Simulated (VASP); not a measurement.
# Settings for Bi: relaxation of the atoms

Bi, P1 (no. 1), 6 atoms in the cell. PBE, relaxation of the atoms; PAW potentials Bi_d (PBE set). VASP 6.6.1.

Wanted: energy within 1 meV/atom; two shortest distances of each atom within 0.01 Å.

POSCAR:
```
Bi
1.0
    2.2675000000      1.3091417400      3.9380000000
   -2.2675000000      1.3091417400      3.9380000000
    0.0000000000     -7.8548504100     11.8140000000
Bi
6
Direct
    0.7797250000      0.7623520000      0.2530200000
    0.7559550000      0.7889580000      0.5860870000
    0.7643210000      0.7739130000      0.9211670000
    0.2412110000      0.2254100000      0.0807730000
    0.2177450000      0.2334330000      0.4132200000
    0.2410440000      0.2159330000      0.7457330000
```

The series start from Force threshold EDIFFG (eV/Å): -0.02; Electronic threshold EDIFF (eV): 1e-6; Relaxation method: conjugate gradient, POTIM 0.5; Mixing and least electronic steps: default. Each series keeps the choices made before it, and each single choice may use up half of a tolerance.

## Force threshold EDIFFG (eV/Å)

| Force threshold EDIFFG (eV/Å) | Energy less reference (meV/atom) | Two shortest distances of each atom, largest deviation (Å) | Time (s) |
|---|---|---|---|
| -0.1 | 0.5 | 0.016 | 29 |
| -0.05 | 0.1 | 0.005 | 42 |
| -0.03 | 0.1 | 0.005 | 43 |
| -0.02 | 0.0 | 0.003 | 54 |
| -0.01 | 0.0 | 0.001 | 92 |
| -0.005 | 0.0 | 0.000 | 100 |
| -0.002 (reference) | 0.0 | 0.000 | 114 |

Chosen: -0.02, the loosest value from which every tighter one stays within half of the tolerance.

## Electronic threshold EDIFF (eV)

| Electronic threshold EDIFF (eV) | Energy less reference (meV/atom) | Two shortest distances of each atom, largest deviation (Å) | SCF iterations | Time (s) |
|---|---|---|---|---|
| 0.001 | 0.1 | 0.008 | 60 | 56 |
| 0.0001 | 0.1 | 0.006 | 54 | 50 |
| 1e-5 | 0.0 | 0.001 | 58 | 50 |
| 1e-6 | 0.0 | 0.002 | 52 | 54 |
| 1e-7 (reference) | 0.0 | 0.000 | 73 | 57 |

Chosen: 1e-5.

## Relaxation method

| Relaxation method | Energy less reference (meV/atom) | Two shortest distances of each atom, largest deviation (Å) | SCF iterations | Time (s) |
|---|---|---|---|---|
| conjugate gradient, POTIM 0.5 | 0.0 | 0.000 | 58 | 50 |
| conjugate gradient, POTIM 0.2 | 0.0 | 0.001 | 70 | 60 |
| conjugate gradient, POTIM 1.0 | 0.0 | 0.002 | 50 | 44 |
| quasi-Newton, POTIM 0.5 | 0.0 | 0.001 | 40 | 34 |
| quasi-Newton, POTIM 0.3, 10 steps kept | 0.0 | 0.002 | 39 | 34 |
| quasi-Newton, POTIM 0.5, at least 5 electronic steps | 0.0 | 0.001 | 45 | 36 |
| damped dynamics, POTIM 0.2, SMASS 0.4 | 0.0 | 0.006 | 67 | 55 |
| damped dynamics, POTIM 0.4, SMASS 0.8 | 0.0 | 0.002 | 42 | 35 |
| velocity quench, POTIM 0.1 | 0.0 | 0.003 | 42 | 37 |

Chosen: quasi-Newton, POTIM 0.3, 10 steps kept, the fastest of those that stay within half of the tolerance.

## Mixing and least electronic steps

| Mixing and least electronic steps | Energy less reference (meV/atom) | Two shortest distances of each atom, largest deviation (Å) | SCF iterations | Time (s) |
|---|---|---|---|---|
| default | 0.0 | 0.000 | 39 | 34 |
| MAXMIX 40 | 0.0 | 0.002 | 39 | 33 |
| NELMIN 4 | 0.0 | 0.000 | 39 | 33 |
| NELMIN 4, MAXMIX 40 | 0.0 | 0.002 | 39 | 34 |
| ALGO Fast | 0.0 | 0.003 | 58 | 55 |

Chosen: default; no other choice that stays within half of the tolerance saves 30 % of the time.

## All choices together

| Input | Energy less reference (meV/atom) | Two shortest distances of each atom, largest deviation (Å) | Time (s) |
|---|---|---|---|
| program defaults (naive) | 0.6 | 0.022 | 25 |
| chosen settings | 0.0 | 0.004 | 34 |
| reference settings throughout | 0.0 | 0.000 | 120 |

The tolerance is met.

## The input

INCAR:
```
ALGO = Normal ; EDIFF = 1E-5
EDIFFG = -0.02 ; ENCUT = 300
IBRION = 1 ; ISIF = 2
ISMEAR = 1 ; KPAR = 8
LASPH = True ; LCHARG = False
LREAL = False ; LWAVE = False
NELM = 100 ; NFREE = 10
NSW = 150 ; POTIM = 0.3
PREC = Normal ; SIGMA = 0.1
```

KPOINTS:
```
k-points
0
Gamma
  6 6 2
```

Commands:
```
cat potpaw_PBE.64/Bi_d/POTCAR > POTCAR
mpirun -np 8 vasp_std > vasp.out
```

Limits: the start was distorted on purpose (atoms moved at random), so the space group given is the start's and not the crystal's.

The chosen input took VASP 6.6.1 34 s on 8 cores (AMD EPYC 9R45 (Zen 5)), a shared host.

## An input that fails: ionic step far too long

VASP's message: internal error in: us.F  at line: 1398 internal ERROR SETYLM_AUG: 3 -12 1547 27 2 39 -13 If you are not a developer, you should not encounter this problem. Please submit a bug report.

Changes against the starting input:
```
- NELM = 100
- IBRION = 2
- NSW = 150
- POTIM = 0.5
+ NELM = 60
+ IBRION = 3
+ NSW = 30
+ POTIM = 5.0
+ SMASS = 0.4
```
